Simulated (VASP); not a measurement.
## Lattice of SrCo2P2 across functionals

Aim: relax SrCo2P2 at several levels and hold each cell against experiment. The levels: PBEsol, LDA, PBE and r2SCAN. The start is a cell from a database of measured crystal structures.

Method: PBEsol, spin-polarised from a ferromagnetic start; plane waves and PAW (Sr_sv, Co, P), in the first sound run; inputs show where later runs differ, in VASP 6.6.1.

**What experiment says.**

“Near-room-temperature ferromagnetic ordering in the pressure-induced collapsed-tetragonal phase in SrCo2P2” (2024, arxiv:2411.05981) reports for SrCo2P2, uncollapsed tetragonal ThCr2Si2-type, by single crystal XRD (Sn-flux grown crystal, 300 K): lattice constant a (a, uncollapsed phase) 3.7943 ± 0.0002 Å; lattice constant c (c, uncollapsed phase) 11.6119 ± 0.001 Å.

## Step 1: The starting structure

Before any relaxation, the start is as follows. The structure is tetragonal, space group I4/mmm (No. 139). The conventional cell has a = 3.794 Å, b = 3.794 Å, c = 11.610 Å, α = 90.00°, β = 90.00°, γ = 90.00°. Sr has 8 P at 3.18 Å and 8 Co at 3.47 Å nearest. Nearest to Co lie 4 P at 2.24 Å and 4 Co at 2.68 Å and 4 Sr at 3.47 Å. Nearest to P lie 4 Co at 2.24 Å and 4 Sr at 3.18 Å. Farther neighbours are not listed.

Coordinates:

```cif
data_structure
_symmetry_space_group_name_H-M 'P 1'
_symmetry_Int_Tables_number 1
_cell_length_a 3.7940
_cell_length_b 3.7940
_cell_length_c 6.3949
_cell_angle_alpha 107.256
_cell_angle_beta 72.744
_cell_angle_gamma 90.000
_cell_volume 83.56
loop_
_atom_site_label
_atom_site_type_symbol
_atom_site_fract_x
_atom_site_fract_y
_atom_site_fract_z
_atom_site_occupancy
Sr1 Sr 0.00000 0.00000 0.00000 1
Co2 Co 0.75000 0.75000 0.50000 1
Co3 Co 0.25000 0.25000 0.50000 1
P4 P 0.35250 0.64750 0.29500 1
P5 P 0.64750 0.35250 0.70500 1
```

## Step 2: Relaxation with PBEsol

The start need not lie at this functional's minimum. ISIF = 3 frees volume, shape and positions, and EDIFFG sets the threshold on forces and stress at which the search stops. PBEsol restores the gradient expansion of exchange and is tuned for the cells of solids.

The input, INCAR:

```
SYSTEM = SrCo2P2
PREC = Accurate
ENCUT = 520
EDIFF = 1E-06
NELM = 100
ISMEAR = -1
SIGMA = 0.05
LREAL = .FALSE.
ALGO = Normal
GGA = PS
NBANDS = 30
ISPIN = 2
MAGMOM = 0 2 2 0 0
LASPH = .TRUE.
LMAXMIX = 4
LORBIT = 11
LWAVE = .FALSE.
LCHARG = .FALSE.
KPAR = 2
IBRION = 2
NSW = 60
ISIF = 3
EDIFFG = -0.01
```

The input, POSCAR:

```
SrCo2P2
1.0
    0.0000000000     -3.7940000000      0.0000000000
   -3.7940000000      0.0000000000      0.0000000000
    1.8970000000     -1.8970000000     -5.8050000000
Sr Co P
1 2 2
Direct
    0.0000000000      0.0000000000      0.0000000000
    0.7500000000      0.7500000000      0.5000000000
    0.2500000000      0.2500000000      0.5000000000
    0.3525000000      0.6475000000      0.2950000000
    0.6475000000      0.3525000000      0.7050000000
```

The input, KPOINTS:

```
Automatic mesh
0
Gamma
7 7 7
0 0 0
```

PAW data sets: Sr_sv, Co and P (PBE family, release 64).

Run with:

```
mpirun -np 2 vasp_std
```

Output:

```text
[banner, memory and clock lines left out]
running    2 mpi-ranks, on    1 nodes
 distrk:  each k-point on    1 cores,    2 groups
 distr:  one band on    1 cores,    1 groups

 POSCAR found type information on POSCAR SrCoP
 POSCAR found :  3 types and       5 ions
|                                                                             |
|               ----> ADVICE to this user running VASP <----                  |
|                                                                             |
|     You enforced a specific xc type in the INCAR file but a different       |
|     [... a line on the potential file left out ...]
|     I HOPE YOU KNOW WHAT YOU ARE DOING!                                     |
|                                                                             |

 LDA part: xc-table for (Slater+PW92), standard interpolation
 POSCAR, INCAR and KPOINTS ok, starting setup
 FFT: planning ... GRIDC
 FFT: planning ... GRID_SOFT
 FFT: planning ... GRID
 WAVECAR not read
 entering main loop
       N       E                     dE             d eps       ncg     rms          rms(c)
DAV:   1     0.273316169645E+03    0.27332E+03   -0.16788E+04  4800   0.134E+03
DAV:   2    -0.134484066100E+02   -0.28676E+03   -0.27110E+03  4890   0.310E+02
DAV:   3    -0.360259413081E+02   -0.22578E+02   -0.21809E+02  5882   0.968E+01
DAV:   4    -0.370456248145E+02   -0.10197E+01   -0.10118E+01  7802   0.184E+01
DAV:   5    -0.370755610067E+02   -0.29936E-01   -0.29912E-01  6502   0.257E+00    0.318E+01
DAV:   6    -0.522341095158E+02   -0.15159E+02   -0.10116E+02  5804   0.129E+02    0.401E+01
DAV:   7    -0.329394737625E+02    0.19295E+02   -0.42967E+01  6022   0.965E+01    0.911E+00
DAV:   8    -0.334853202652E+02   -0.54585E+00   -0.60520E+00  7326   0.154E+01    0.801E+00
DAV:   9    -0.332676906540E+02    0.21763E+00   -0.80940E-01  7136   0.102E+01    0.329E+00
DAV:  10    -0.332650197636E+02    0.26709E-02   -0.65970E-02  7332   0.158E+00    0.206E+00
DAV:  11    -0.332682421290E+02   -0.32224E-02   -0.98952E-03  7358   0.773E-01    0.916E-01
DAV:  12    -0.332704159522E+02   -0.21738E-02   -0.67979E-03  6482   0.770E-01    0.498E-01
DAV:  13    -0.332714283753E+02   -0.10124E-02   -0.13077E-03  6814   0.309E-01    0.361E-01
DAV:  14    -0.332721504301E+02   -0.72205E-03   -0.14317E-03  6904   0.331E-01    0.191E-01
DAV:  15    -0.332724450612E+02   -0.29463E-03   -0.70554E-04  7352   0.217E-01    0.762E-02
DAV:  16    -0.332724820319E+02   -0.36971E-04   -0.10039E-04  7282   0.760E-02    0.371E-02
DAV:  17    -0.332724805169E+02    0.15150E-05   -0.18901E-05  7126   0.349E-02    0.217E-02
DAV:  18    -0.332724819083E+02   -0.13914E-05   -0.47437E-06  4702   0.196E-02    0.940E-03
DAV:  19    -0.332724821833E+02   -0.27499E-06   -0.27739E-06  3878   0.151E-02
   1 F= -.33272482E+02 E0= -.33257139E+02  d E =-.332725E+02  mag=     0.6734
 curvature:   0.00 expect dE= 0.000E+00 dE for cont linesearch  0.000E+00
 trial: gam= 0.00000 g(F)=  0.645E-01 g(S)=  0.364E+00 ort = 0.000E+00 (trialstep = 0.100E+01)
 search vector abs. value=  0.428E+00
 bond charge predicted
       N       E                     dE             d eps       ncg     rms          rms(c)
DAV:   1    -0.380198999749E+02   -0.47474E+01   -0.62501E+01  5508   0.814E+01    0.234E+01
DAV:   2    -0.481064622065E+02   -0.10087E+02   -0.84094E+01  6112   0.122E+02    0.317E+01
DAV:   3    -0.330861331066E+02    0.15020E+02   -0.37279E+01  6032   0.944E+01    0.577E+00
DAV:   4    -0.333561758811E+02   -0.27004E+00   -0.51631E+00  5648   0.925E+00    0.362E+00
DAV:   5    -0.332626196858E+02    0.93556E-01   -0.27123E-01  8270   0.462E+00    0.223E+00
DAV:   6    -0.332627357567E+02   -0.11607E-03   -0.43750E-02  8094   0.147E+00    0.162E+00
DAV:   7    -0.332579199877E+02    0.48158E-02   -0.32914E-02  8450   0.168E+00    0.866E-01
DAV:   8    -0.332606391360E+02   -0.27191E-02   -0.50694E-03  8216   0.524E-01    0.442E-01
DAV:   9    -0.332627423021E+02   -0.21032E-02   -0.27465E-03  7276   0.493E-01    0.370E-01
DAV:  10    -0.332646837863E+02   -0.19415E-02   -0.25945E-03  6906   0.462E-01    0.289E-01
DAV:  11    -0.332645495689E+02    0.13422E-03   -0.14356E-02  6636   0.119E+00    0.310E-01
DAV:  12    -0.332657904686E+02   -0.12409E-02   -0.54635E-03  6348   0.772E-01    0.116E-01
DAV:  13    -0.332658329959E+02   -0.42527E-04   -0.13932E-04  6586   0.117E-01    0.754E-02
DAV:  14    -0.332658267857E+02    0.62102E-05   -0.36846E-05  6982   0.572E-02    0.380E-02
DAV:  15    -0.332658269390E+02   -0.15332E-06   -0.28016E-06  4852   0.131E-02
   2 F= -.33265827E+02 E0= -.33251365E+02  d E =0.665524E-02  mag=     0.5375
[... from here on, the cycles between the ionic steps are left out ...]
   3 F= -.33385403E+02 E0= -.33370504E+02  d E =-.112920E+00  mag=     0.5985
   4 F= -.33385416E+02 E0= -.33370527E+02  d E =-.112933E+00  mag=     0.5972
   5 F= -.33356209E+02 E0= -.33341551E+02  d E =-.837264E-01  mag=     0.5664
   6 F= -.33385333E+02 E0= -.33370452E+02  d E =-.112851E+00  mag=     0.5954
   7 F= -.33385619E+02 E0= -.33370664E+02  d E =-.285649E-03  mag=     0.5835
   8 F= -.33385623E+02 E0= -.33370675E+02  d E =-.289813E-03  mag=     0.5846
   9 F= -.33385612E+02 E0= -.33370675E+02  d E =-.278749E-03  mag=     0.5863
  10 F= -.33385520E+02 E0= -.33370608E+02  d E =-.186704E-03  mag=     0.5913
  11 F= -.33385795E+02 E0= -.33370835E+02  d E =-.275328E-03  mag=     0.5682
  12 F= -.33386255E+02 E0= -.33371147E+02  d E =-.734632E-03  mag=     0.4987
  13 F= -.33386279E+02 E0= -.33371134E+02  d E =-.759522E-03  mag=     0.4789
  14 F= -.33386356E+02 E0= -.33371137E+02  d E =-.765332E-04  mag=     0.4572
  15 F= -.33386363E+02 E0= -.33371151E+02  d E =-.832161E-04  mag=     0.4605
 curvature:  -1.14 expect dE=-0.224E-04 dE for cont linesearch -0.960E-05
 ZBRENT: interpolating
 opt :   0.4014  next Energy=   -33.386370 (dE=-0.906E-04)
 bond charge predicted
       N       E                     dE             d eps       ncg     rms          rms(c)
DAV:   1    -0.333864798552E+02   -0.11692E-03   -0.21595E-03  5324   0.393E-01    0.104E-01
DAV:   2    -0.333868450047E+02   -0.36515E-03   -0.23830E-03  6256   0.644E-01    0.206E-01
DAV:   3    -0.333863648035E+02    0.48020E-03   -0.12799E-03  6118   0.496E-01    0.254E-02
DAV:   4    -0.333863590502E+02    0.57532E-05   -0.54151E-05  5882   0.386E-02    0.198E-02
DAV:   5    -0.333863586182E+02    0.43205E-06   -0.33009E-06  6586   0.150E-02
  16 F= -.33386359E+02 E0= -.33371161E+02  d E =-.791652E-04  mag=     0.4649
 curvature:  -0.88 expect dE=-0.955E-05 dE for cont linesearch -0.830E-06
 trial: gam=-0.05451 g(F)=  0.463E-05 g(S)=  0.625E-05 ort =-0.343E-04 (trialstep = 0.617E+00)
 search vector abs. value=  0.183E-04
 reached required accuracy - stopping structural energy minimisation
```

Elapsed: 20 min, on 2 MPI ranks of Intel Xeon Platinum 8488C (Sapphire Rapids), shared host; peak memory 0.66 GiB; 39 min of CPU time.

The logs omit lines about the potential files and the build; timing stands in the text.

OUTCAR, selected parts (step 2):

```text
ion  position               nearest neighbor table
   1  0.000  0.000  0.000-   5 3.18   4 3.18   4 3.18   5 3.18   5 3.18   4 3.18   4 3.18   5 3.18
                             2 3.47   2 3.47   3 3.47   2 3.47   3 3.47   3 3.47   3 3.47   2 3.47
   2  0.750  0.750  0.500-   4 2.24   5 2.24   4 2.24   5 2.24   3 2.68   3 2.68   3 2.68   3 2.68
                             1 3.47   1 3.47   1 3.47   1 3.47
   3  0.250  0.250  0.500-   4 2.24   5 2.24   4 2.24   5 2.24   2 2.68   2 2.68   2 2.68   2 2.68
                             1 3.47   1 3.47   1 3.47   1 3.47
   4  0.352  0.648  0.295-   3 2.24   2 2.24   3 2.24   2 2.24   1 3.18   1 3.18   1 3.18   1 3.18

  LATTYP: Found a body centered tetragonal cell.
 ALAT       =     3.7940000000
 C/A-ratio  =     3.0600948867

 Subroutine GETGRP returns: Found 16 space group operations
 (whereof 16 operations were pure point group operations)

The static configuration has the point symmetry D_4h.

 Found     40 irreducible k-points:

   k-points           NKPTS =     40   k-points in BZ     NKDIM =     40   number of bands    NBANDS=     30

   dimension x,y,z NGX =    28 NGY =   28 NGZ =   48
   dimension x,y,z NGXF=    56 NGYF=   56 NGZF=   96

   ENCUT  =  520.0 eV  38.22 Ry    6.18 a.u.   7.05  7.05 11.89*2*pi/ulx,y,z

   NELECT =      38.0000    total number of electrons

 k-points in reciprocal lattice and weights: Automatic mesh
   0.00000000  0.00000000  0.00000000       0.003
   0.14285714  0.00000000  0.00000000       0.023
   0.28571429  0.00000000  0.00000000       0.023
   0.42857143  0.00000000 -0.00000000       0.023
   0.14285714  0.14285714  0.00000000       0.012
   0.28571429  0.14285714 -0.00000000       0.047
   0.42857143  0.14285714 -0.00000000       0.047
  -0.42857143  0.14285714  0.00000000       0.047
  -0.28571429  0.14285714  0.00000000       0.047
[...]
0.00000000  0.00000000  0.42857143       0.006
  -0.14285714  0.00000000  0.42857143       0.012

 average (electrostatic) potential at core
       1 -33.1815       2 -80.9095       3 -80.9095       4 -81.1083       5 -81.1083

 E-fermi :   7.5851

 spin component 1
 k-point     1 :       0.0000    0.0000    0.0000
  band No.  band energies     occupation
    ...
     15       5.9146      1.00000
     16       6.4419      1.00000
     17       6.7897      1.00000
     18       6.7897      1.00000
     19       7.0900      0.99995
     20       8.2912      0.00000
     21       9.9138      0.00000
     22       9.9138      0.00000
     23      10.5631      0.00000
     24      11.2779      0.00000
    ...

 k-point     2 :       0.1429    0.0000    0.0000
  band No.  band energies     occupation
    ...
     15       5.9801      1.00000
     16       6.3141      1.00000
     17       6.4865      1.00000
     18       6.5356      1.00000
     19       7.4318      0.95540
     20       7.9890      0.00031
     21       9.6154      0.00000
     22       9.8960      0.00000
     23      10.2372      0.00000
     24      11.8285      0.00000
    ...

 k-point     3 :       0.2857    0.0000    0.0000
  band No.  band energies     occupation
    ...
     15       5.9591      1.00000
     16       6.0158      1.00000
     17       6.0181      1.00000
     18       6.2827      1.00000
     19       7.4886      0.87323
     20       7.9919      0.00029
     21       9.1453      0.00000
     22       9.4831      0.00000
     23      10.6833      0.00000
     24      11.6775      0.00000
    ...

 k-point     4 :       0.4286    0.0000   -0.0000
  band No.  band energies     occupation
    ...
     14       5.4446      1.00000
     15       5.4726      1.00000
     16       5.5552      1.00000
     17       5.8839      1.00000
     18       6.0957      1.00000
     19       7.7721      0.02320
     20       8.3106      0.00000
     21       8.6676      0.00000
     22       9.1801      0.00000
     23      10.6085      0.00000
    ...

 k-point     5 :       0.1429    0.1429    0.0000
  band No.  band energies     occupation
    ...
     15       5.9731      1.00000
     16       6.2198      1.00000
     17       6.3084      1.00000
     18       6.3958      1.00000
     19       7.4105      0.97041
     20       7.9107      0.00148
     21       8.7425      0.00000
     22      10.1131      0.00000
     23      10.7798      0.00000
     24      11.8107      0.00000
    ...

 k-point     6 :       0.2857    0.1429   -0.0000
  band No.  band energies     occupation
    ...
     15       5.8869      1.00000
     16       5.9551      1.00000
     17       6.0803      1.00000
     18       6.1253      1.00000
     19       7.4498      0.93728
     20       7.6823      0.12520
     21       8.5162      0.00000
     22       9.4944      0.00000
     23      11.1335      0.00000
     24      12.0748      0.00000
    ...

  Total        0.0179449      0.0179449     -0.0019845      0.0000000      0.0000000      0.0000000
  in kB        0.3628013      0.3628013     -0.0401215      0.0000000      0.0000000      0.0000000
  external PRESSURE =       0.2284937 kB  Pullay stress =       0.0000000 kB

  energy-cutoff  :      520.00
  volume of cell :       79.25
      direct lattice vectors                 reciprocal lattice vectors
     0.000000000 -3.706884692  0.000000000    -0.000000000 -0.269768305  0.086697325
    -3.706884692  0.000000000 -0.000000000    -0.269768305  0.000000000 -0.086697325
     1.853442346 -1.853442346 -5.767190654     0.000000000  0.000000000 -0.173394649

 POSITION                                       TOTAL-FORCE (eV/Angst)
 -----------------------------------------------------------------------------------
     -0.00000     -0.00000     -0.00000         0.000000      0.000000      0.000000
     -1.85344     -3.70688     -2.88360         0.000000     -0.000000      0.000000
      0.00000     -1.85344     -2.88360        -0.000000      0.000000     -0.000000
     -1.85344     -1.85344     -1.71880        -0.000000      0.000000     -0.006930
      0.00000     -3.70688     -4.04839         0.000000     -0.000000      0.006930
 -----------------------------------------------------------------------------------
    total drift:                               -0.000000     -0.000000     -0.000000

  FREE ENERGIE OF THE ION-ELECTRON SYSTEM (eV)
  ---------------------------------------------------
  free  energy   TOTEN  =       -33.3863586182 eV

  energy  without entropy=      -33.3559629915  energy(sigma->0) =      -33.37116080

 reached required accuracy - stopping structural energy minimisation

 total charge
# of ion       s       p       d       tot
------------------------------------------
    1        2.010   5.752   0.280   8.042
    2        0.471   0.615   7.515   8.600
    3        0.471   0.615   7.515   8.600
    4        1.028   1.478   0.000   2.506
    5        1.028   1.478   0.000   2.506
--------------------------------------------------
tot          5.007   9.937  15.310  30.254

 magnetization (x)
# of ion       s       p       d       tot
------------------------------------------
    1        0.000   0.001   0.003   0.004
    2        0.003  -0.001   0.221   0.223
    3        0.003  -0.001   0.221   0.223
    4        0.000   0.003   0.000   0.003
    5        0.000   0.003   0.000   0.003
--------------------------------------------------
tot          0.007   0.004   0.445   0.457

[... 6 further parts left out ...]
```

CONTCAR:

```
SrCo2P2
   1.00000000000000
     0.0000000000000000   -3.7068846924563279    0.0000000000000000
    -3.7068846924563279    0.0000000000000000   -0.0000000000000000
     1.8534423462281640   -1.8534423462281640   -5.7671906542918911
  Sr              Co              P
     1     2     2
Direct
     0.0000000000000000    0.0000000000000000    0.0000000000000000
     0.7500000000000000    0.7500000000000000    0.5000000000000000
     0.2500000000000000    0.2500000000000000    0.5000000000000000
     0.3509848940568013    0.6490151059431986    0.2980302118863973
     0.6490151059431986    0.3509848940568013    0.7019697881136026
```

The magnetic state follows from one typed start and may not be the lowest. The PAW data sets were made with PBE, which is usual practice but a small mismatch for other functionals. The run keeps the 16 symmetry operations of its start, so it cannot find a distortion of lower symmetry.

The steps of the relaxation:

| step | energy less that of the first step (eV) | largest force (eV/Å) | pressure (GPa) | volume (Å³) |
| --- | --- | --- | --- | --- |
| 1 | 0.0000 | 0.8176 | -6.77 | 83.56 |
| 2 | 0.0067 | 0.9619 | 8.55 | 75.30 |
| 3 | -0.1129 | 0.0200 | -0.12 | 79.31 |
| 4 | -0.1129 | 0.0008 | -0.17 | 79.23 |
| 5 | -0.0837 | 0.4525 | 4.11 | 77.25 |
| 6 | -0.1129 | 0.0150 | 0.25 | 79.15 |
| 7 | -0.1131 | 0.0275 | -0.19 | 79.40 |
| 8 | -0.1131 | 0.0218 | -0.23 | 79.37 |
| 9 | -0.1131 | 0.0145 | -0.21 | 79.33 |
| 10 | -0.1130 | 0.0014 | -0.16 | 79.24 |
| 11 | -0.1133 | 0.0013 | 0.09 | 79.22 |
| 12 | -0.1138 | 0.0049 | 0.23 | 79.18 |
| 13 | -0.1138 | 0.0070 | 0.20 | 79.17 |
| 14 | -0.1139 | 0.0172 | 0.02 | 79.30 |
| 15 | -0.1139 | 0.0123 | -0.01 | 79.28 |
| 16 | -0.1139 | 0.0069 | 0.02 | 79.25 |

| conventional cell, symmetrised | before | after | change |
| --- | --- | --- | --- |
| a (Å) | 3.794 | 3.707 | -2.3 % |
| b (Å) | 3.794 | 3.707 | -2.3 % |
| c (Å) | 11.610 | 11.534 | -0.7 % |
| volume (Å³/atom) | 16.71 | 15.85 | -5.2 % |

The atoms that moved most (Å, as changes of fractional coordinates times the final cell):

| atom | dx | dy | dz | length |
| --- | --- | --- | --- | --- |
| P5 | 0.000 | 0.000 | 0.017 | 0.017 |
| P4 | 0.000 | 0.000 | -0.017 | 0.017 |

The relaxed structure:

```cif
data_structure
_symmetry_space_group_name_H-M 'P 1'
_symmetry_Int_Tables_number 1
_cell_length_a 3.7069
_cell_length_b 3.7069
_cell_length_c 6.3349
_cell_angle_alpha 107.012
_cell_angle_beta 72.988
_cell_angle_gamma 90.000
_cell_volume 79.25
loop_
_atom_site_label
_atom_site_type_symbol
_atom_site_fract_x
_atom_site_fract_y
_atom_site_fract_z
_atom_site_occupancy
Sr1 Sr 0.00000 0.00000 0.00000 1
Co2 Co 0.75000 0.75000 0.50000 1
Co3 Co 0.25000 0.25000 0.50000 1
P4 P 0.35098 0.64902 0.29803 1
P5 P 0.64902 0.35098 0.70197 1
```

Numbers from this step:

* electrons: 38
* bands: 30
* irreducible k-points: 40
* symmetry operations: 16
* free energy (TOTEN): -33.39 eV
* energy at zero smearing: -33.37 eV
* Fermi energy: 7.585 eV
* pressure: 0.02285 GPa
* moment of the cell, from the last line of the log: 0.4649 μB
* metallic: yes
* SCF cycles over all ionic steps: 135

Spin moment in the PAW sphere by atom:

| atom | spin moment in the PAW sphere (μB) |
| --- | --- |
| Sr1 | 0.004 |
| Co2 | 0.223 |
| Co3 | 0.223 |
| P4 | 0.003 |
| P5 | 0.003 |

It ends with a largest force of 0.007 eV/Å and a pressure of 0.02 GPa. The volume lies -5.2 % from that of the database's start, which holds the thermal and zero-point expansion of its experiment. The conventional cell has a = 3.707 and c = 11.534 Å. The largest moment is 0.22 μB.

[end of part 1 of 3]

[Lines on the potential files, build, host, timing and source positions are cut from VASP's logs without a mark.]

[Logs are printed without paths, hosts, clocks, repeated set-up lines and the standing remarks that a program may print on its own settings, such as how far it seeks lower states.]

[Hosts, paths, dates, database ids (printed as entryN), source tags and the programs' standing remarks are cut or masked in the printed files.]

[A measured line is paired with the nearest computed mode of its activity, which favours agreement.]

[In band tables of VASP the shares of atoms and orbitals are scaled to a sum of 1 inside the atoms' spheres.]
